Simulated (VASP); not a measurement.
# NaH (Fm-3m) in VASP: single point with HSE06

Aim: the single point of NaH with HSE06.

Program: VASP 6.6.1. These are calculated values, not measurements. Logs are shortened: lines on timing, memory, paths and dates and some standing lists are left out, and cuts for length are marked.

### Step 1. The cell of the first run

The structure is cubic, space group Fm-3m (No. 225). Conventional cell: a = 4.790 Å, b = 4.790 Å, c = 4.790 Å, α = 90.00°, β = 90.00°, γ = 90.00°. Na (site symmetry m-3m) has 6 H at 2.39 Å within 3.2 Å. H (site symmetry m-3m) has 6 Na at 2.39 Å within 3.2 Å.

### Step 2. Single point, HSE06

POSCAR

```
NaH
1.0
    0.0000000000      2.3947934584      2.3947934584
    2.3947934584      0.0000000000      2.3947934584
    2.3947934584      2.3947934584      0.0000000000
Na H
1 1
Direct
    0.0000000000      0.0000000000      0.0000000000
    0.5000000000      0.5000000000      0.5000000000
```

INCAR.step1

```
SYSTEM = NaH
ALGO = Normal
EDIFF = 1E-5
ENCUT = 520
GGA = PE
ISIF = 2
ISMEAR = -1
LASPH = .True.
LREAL = .False.
LUSENCCL = .False.
LWAVE = .True.
NBANDS = 11
NELM = 80
PREC = Accurate
SIGMA = 0.01
```

INCAR.step2

```
SYSTEM = NaH
ALGO = Normal
EDIFF = 1E-7
ENCUT = 520
GGA = PE
HFSCREEN = 0.2079
ISIF = 2
ISMEAR = -1
ISTART = 1
LASPH = .True.
LCHARG = .True.
LELF = .True.
LHFCALC = .True.
LREAL = .False.
LUSENCCL = .False.
LVHAR = .True.
LWAVE = .False.
NBANDS = 11
NELM = 80
PREC = Accurate
PRECFOCK = Normal
SIGMA = 0.01
```

KPOINTS

```
k-points
0
Gamma
  7 7 7
  0 0 0
```

Potentials or basis: VASP PAW PBE potentials, release 64 (Na_pv, H).

Run with:

```console
> cat potpaw_PBE.64/Na_pv/POTCAR potpaw_PBE.64/H/POTCAR > POTCAR
> cp INCAR.step1 INCAR
> mpirun -np 1 vasp_std > vasp.out
> cp INCAR.step2 INCAR
> mpirun -np 1 vasp_std > vasp.out
```

OUTCAR:

```text
SYSTEM = NaH
   EDIFF = 1E-7
   ENCUT = 520
   GGA = PE
   HFSCREEN = 0.2079
   ISIF = 2
   ISMEAR = -1
   ISTART = 1
   LASPH = .True.
   LHFCALC = .True.
   LREAL = .False.
   NELM = 80
   PREC = Accurate
   PRECFOCK = Normal

 ion  position               nearest neighbor table
   1  0.000  0.000  0.000-
   2  0.500  0.500  0.500-

  LATTYP: Found a face centered cubic cell.
 ALAT       =     4.7895869168

  Lattice vectors:

 A1 = (   0.0000000000,   2.3947934584,   2.3947934584)
 A2 = (   2.3947934584,   0.0000000000,   2.3947934584)
 A3 = (   2.3947934584,   2.3947934584,   0.0000000000)

Analysis of symmetry for initial positions (statically):
=====================================================================
 Subroutine PRICEL returns:
 Original cell was already a primitive cell.

 Routine SETGRP: Setting up the symmetry group for a
 face centered cubic supercell.

 Subroutine GETGRP returns: Found 48 space group operations
 (whereof 48 operations were pure point group operations)
 out of a pool of 48 trial point group operations.

The static configuration has the point symmetry O_h .

Analysis of symmetry for dynamics (positions and initial velocities):
=====================================================================
 Subroutine PRICEL returns:
 Original cell was already a primitive cell.

 Routine SETGRP: Setting up the symmetry group for a
 face centered cubic supercell.

 Subroutine GETGRP returns: Found 48 space group operations
 (whereof 48 operations were pure point group operations)
 out of a pool of 48 trial point group operations.

The dynamic configuration has the point symmetry O_h .

 Subroutine INISYM returns: Found 48 space group operations
 (whereof 48 operations are pure point group operations),
 and found     1 'primitive' translations

----------------------------------------------------------------------------------------

                                     Primitive cell

  volume of cell :      27.4685

  direct lattice vectors                    reciprocal lattice vectors
     0.000000000  2.394793458  2.394793458    -0.208786273  0.208786273  0.208786273
     2.394793458  0.000000000  2.394793458     0.208786273 -0.208786273  0.208786273
     2.394793458  2.394793458  0.000000000     0.208786273  0.208786273 -0.208786273

  length of vectors
     3.386749388  3.386749388  3.386749388     0.361628432  0.361628432  0.361628432

  position of ions in fractional coordinates (direct lattice)
     0.000000000  0.000000000  0.000000000
     0.500000000  0.500000000  0.500000000

  ion indices of the primitive-cell ions
   primitive index   ion index
                 1           1
                 2           2

----------------------------------------------------------------------------------------

 KPOINTS: k-points

Automatic generation of k-mesh.
 Grid dimensions read from file:
 generate k-points for:    7    7    7

 Generating k-lattice:

  Cartesian coordinates                     Fractional coordinates (reciprocal lattice)
    -0.029826610  0.029826610  0.029826610     0.142857143  0.000000000  0.000000000
     0.029826610 -0.029826610  0.029826610     0.000000000  0.142857143  0.000000000
     0.029826610  0.029826610 -0.029826610     0.000000000  0.000000000  0.142857143

  Length of vectors
     0.051661205  0.051661205  0.051661205

  Shift w.r.t. Gamma in fractional coordinates (k-lattice)
     0.000000000  0.000000000  0.000000000

 Subroutine IBZKPT returns following result:
 ===========================================

 Found     20 irreducible k-points:

 Following reciprocal coordinates:
            Coordinates               Weight
  0.000000  0.000000  0.000000      1.000000
  0.142857  0.000000  0.000000      8.000000
  0.285714  0.000000  0.000000      8.000000
  0.428571  0.000000  0.000000      8.000000
  0.142857  0.142857  0.000000      6.000000
  0.285714  0.142857  0.000000     24.000000
[... 12 lines left out ...]
 -0.428571  0.428571  0.142857     24.000000
 -0.285714  0.428571  0.142857     24.000000
   k-points           NKPTS =     20   k-points in BZ     NKDIM =    343   number of bands    NBANDS=     11
   number of dos      NEDOS =    301   number of ions     NIONS =      2
   total plane-waves  NPLWV =  21952
   dimension x,y,z NGX =    28 NGY =   28 NGZ =   28
   dimension x,y,z NGXF=    56 NGYF=   56 NGZF=   56
   ions per type =               1   1
   NGX,Y,Z   is equivalent  to a cutoff of  13.74, 13.74, 13.74 a.u.
   NGXF,Y,Z  is equivalent  to a cutoff of  27.49, 27.49, 27.49 a.u.
 SYSTEM =  NaH
   PREC   = accura    normal or accurate (medium, high low for compatibility)
   ISTART =      1    job   : 0-new  1-cont  2-samecut
   ICHARG =      0    charge: 1-file 2-atom 10-const
   ISPIN  =      1    spin polarized calculation?
   LNONCOLLINEAR =      F non collinear calculations
   LSORBIT =      F    spin-orbit coupling
   LASPH  =      T    aspherical Exc in radial PAW
   ENCUT  =  520.0 eV  38.22 Ry    6.18 a.u.   6.30  6.30  6.30*2*pi/ulx,y,z
   NELM   =     80;   NELMIN=  2; NELMDL=  0     # of ELM steps
   EDIFF  = 0.1E-06   stopping-criterion for ELM
   LREAL  =      F    real-space projection
   EDIFFG = 0.1E-05   stopping-criterion for IOM
   NSW    =      0    number of steps for IOM
   IBRION =     -1    ionic relax: 0-MD 1-quasi-New 2-CG
   NFREE  =      0    steps in history (QN), initial steepest desc. (CG)
   ISIF   =      2    stress and relaxation
   ISYM   =      3    0-nonsym 1-usesym 2-fastsym
   POTIM  = 0.5000    time-step for ionic-motion
   TEBEG  =    0.0;   TEEND  =   0.0 temperature during run
   PSTRESS=    0.0 pullay stress
   NELECT =       8.0000    total number of electrons
   NUPDOWN=      -1.0000    fix difference up-down
   EMIN   =  10.00;   EMAX   =-10.00  energy-range for DOS
   EFERMI =   0.00;   METHOD = LEGACY
   ISMEAR =    -1;   SIGMA  =   0.01  broadening in eV -4-tet -1-fermi 0-gaus
   EFERMI_NEDOS =   21; number of points for ismear=-14 and -15
   IALGO  =     38    algorithm
   IMIX   =      1    mixing-type and parameters
     AMIX     =   0.40;   BMIX     =  1.00
     AMIX_MAG =   1.60;   BMIX_MAG =  1.00
  volume/ion in A,a.u.               =      13.73        92.68
  Fermi-wavevector in a.u.,A,eV,Ry     =   1.085159  2.050653 16.021817  1.177570
  Thomas-Fermi vector in A             =   2.221266
   LORBIT       =      0    0 simple, 1 ext, 2 COOP (PROOUT), +10 PAW based schemes
   GGA     = PE    functional components
   LHFCALC =     T    Hartree Fock is set to
   PRECFOCK=normal    Normal, Fast or Accurate (Low or Medium for compatibility)
   ENCUT4O =  -1.0   cutoff for four orbital integrals eV
   NKREDX  =     1    reduce k-point grid by
   NKREDY  =     1    reduce k-point grid by
   NKREDZ  =     1    reduce k-point grid by
   AEXX    =    0.2500 exact exchange contribution
   HFSCREEN=    0.2079 screening length (either q_TF or 0.3 A-1)
   HFSCREENC=   0.2079 screening length for correlation (either q_TF or 0.3 A-1)
   ENCUTFOCK=  -1.0 apply spherical cutoff to Coloumb kernel
   IVDW    =     0    specifies the selected vdW correction
   LEPSILON=     F    determine dielectric tensor
   LRPA    =     F    only Hartree local field effects (RPA)
 non-spin polarized calculation
  energy-cutoff  :      520.00
  volume of cell :       27.47
 maximum number of plane-waves:       757
 NGX is ok and might be reduce to    28
  NGX = 20; NGY = 20; NGZ = 20

 number of electron       7.9999992 magnetization

 Free energy of the ion-electron system (eV)
  ---------------------------------------------------
  ext. energy  EPLUGINS =         0.00000000
  ---------------------------------------------------
  free energy    TOTEN  =        -5.76255121 eV

  energy without entropy =       -5.76255121  energy(sigma->0) =       -5.76255121

 E-fermi :  -1.5847     XC(G=0):  -6.5874

 val. band max:       -1.8653903566   @ k =  -0.2857   0.4286   0.1429
 cond. band min:       3.4953826751   @ k =  -0.4286   0.1429   0.0000
 fundamental gap:      5.3607730316
 Fermi energy:        -1.5847457546

 k-point     1 :       0.0000    0.0000    0.0000
  band No.  band energies     occupation
      1     -26.1168      2.00000
      2     -26.1168      2.00000
      3     -26.1168      2.00000
      4      -5.8061      2.00000
      5      10.4486      0.00000
      6      15.4333      0.00000
      7      15.4333      0.00000
      8      15.4333      0.00000
      9      16.5034      0.00000
     10      16.5034      0.00000
     11      16.5034      0.00000

 k-point     2 :       0.1429    0.0000    0.0000
  band No.  band energies     occupation
      1     -26.1354      2.00000
      2     -26.1189      2.00000
      3     -26.1189      2.00000
      4      -5.4090      2.00000
      5       9.1158      0.00000
      6      12.4717      0.00000
      7      14.5224      0.00000
      8      14.5224      0.00000
      9      17.5604      0.00000
     10      17.5604      0.00000
     11      17.6932      0.00000

 k-point     3 :       0.2857    0.0000    0.0000
  band No.  band energies     occupation
      1     -26.1767      2.00000
      2     -26.1236      2.00000
      3     -26.1236      2.00000
      4      -4.3114      2.00000
      5       6.0280      0.00000
      6      11.1090      0.00000
      7      13.6721      0.00000
      8      13.6722      0.00000
      9      17.1733      0.00000
     10      17.1734      0.00000
     11      19.0109      0.00000
[... 211 lines left out ...]
 k-point    19 :      -0.4286    0.4286    0.1429
  band No.  band energies     occupation
      1     -26.1904      2.00000
      2     -26.1566      2.00000
      3     -26.1473      2.00000
      4      -2.0919      2.00000
      5       4.6144      0.00000
      6       7.1160      0.00000
      7       8.9859      0.00000
      8      14.1371      0.00000
      9      14.6903      0.00000
     10      20.2918      0.00000
     11      23.2481      0.00000

 k-point    20 :      -0.2857    0.4286    0.1429
  band No.  band energies     occupation
      1     -26.1781      2.00000
      2     -26.1744      2.00000
      3     -26.1458      2.00000
      4      -1.8654      2.00000
      5       5.1652      0.00000
      6       5.4876      0.00000
      7       8.9184      0.00000
      8      14.9011      0.00000
      9      17.6078      0.00000
     10      19.1686      0.00000
     11      20.2598      0.00000

------------------------ aborting loop because EDIFF is reached ----------------------------------------

  FORCE on cell =-STRESS in cart. coord.  units (eV):
  Direction    XX          YY          ZZ          XY          YZ          ZX
  --------------------------------------------------------------------------------------
  -------------------------------------------------------------------------------------
  Total        0.0450588      0.0450588      0.0450588     -0.0000000     -0.0000000     -0.0000000
  in kB        2.6281838      2.6281838      2.6281838     -0.0000000     -0.0000000     -0.0000000
  external PRESSURE =       2.6281838 kB  Pullay stress =       0.0000000 kB

 VOLUME and BASIS-vectors are now :
 -----------------------------------------------------------------------------
  energy-cutoff  :      520.00
  volume of cell :       27.47
      direct lattice vectors                 reciprocal lattice vectors
     0.000000000  2.394793458  2.394793458    -0.208786273  0.208786273  0.208786273
     2.394793458  0.000000000  2.394793458     0.208786273 -0.208786273  0.208786273
     2.394793458  2.394793458  0.000000000     0.208786273  0.208786273 -0.208786273

 POSITION                                       TOTAL-FORCE (eV/Angst)
 -----------------------------------------------------------------------------------
      0.00000      0.00000      0.00000         0.000000     -0.000000     -0.000000
      2.39479      2.39479      2.39479         0.000000      0.000000      0.000000
 -----------------------------------------------------------------------------------
    total drift:                                0.000000     -0.000000     -0.000000

  FREE ENERGIE OF THE ION-ELECTRON SYSTEM (eV)
  ---------------------------------------------------
  free  energy   TOTEN  =        -5.7625512110 eV

  energy  without entropy=       -5.7625512110  energy(sigma->0) =       -5.76255121
```

It took 46 min on 1 × NVIDIA H100 80GB with 1 thread of AMD EPYC 7R13 (Zen 3), shared host; peak memory 1.2 GiB.

Results:

* Free energy: -5.7626 eV
* Pressure: 0.3 GPa
* Band gap on the k mesh: 5.36 eV (least direct gap 6.06 eV)

Caveat: the PAW data sets were made with another functional, which shifts forces and pressure a little; an odd mesh through Γ misses points on the zone boundary, where band edges can lie.
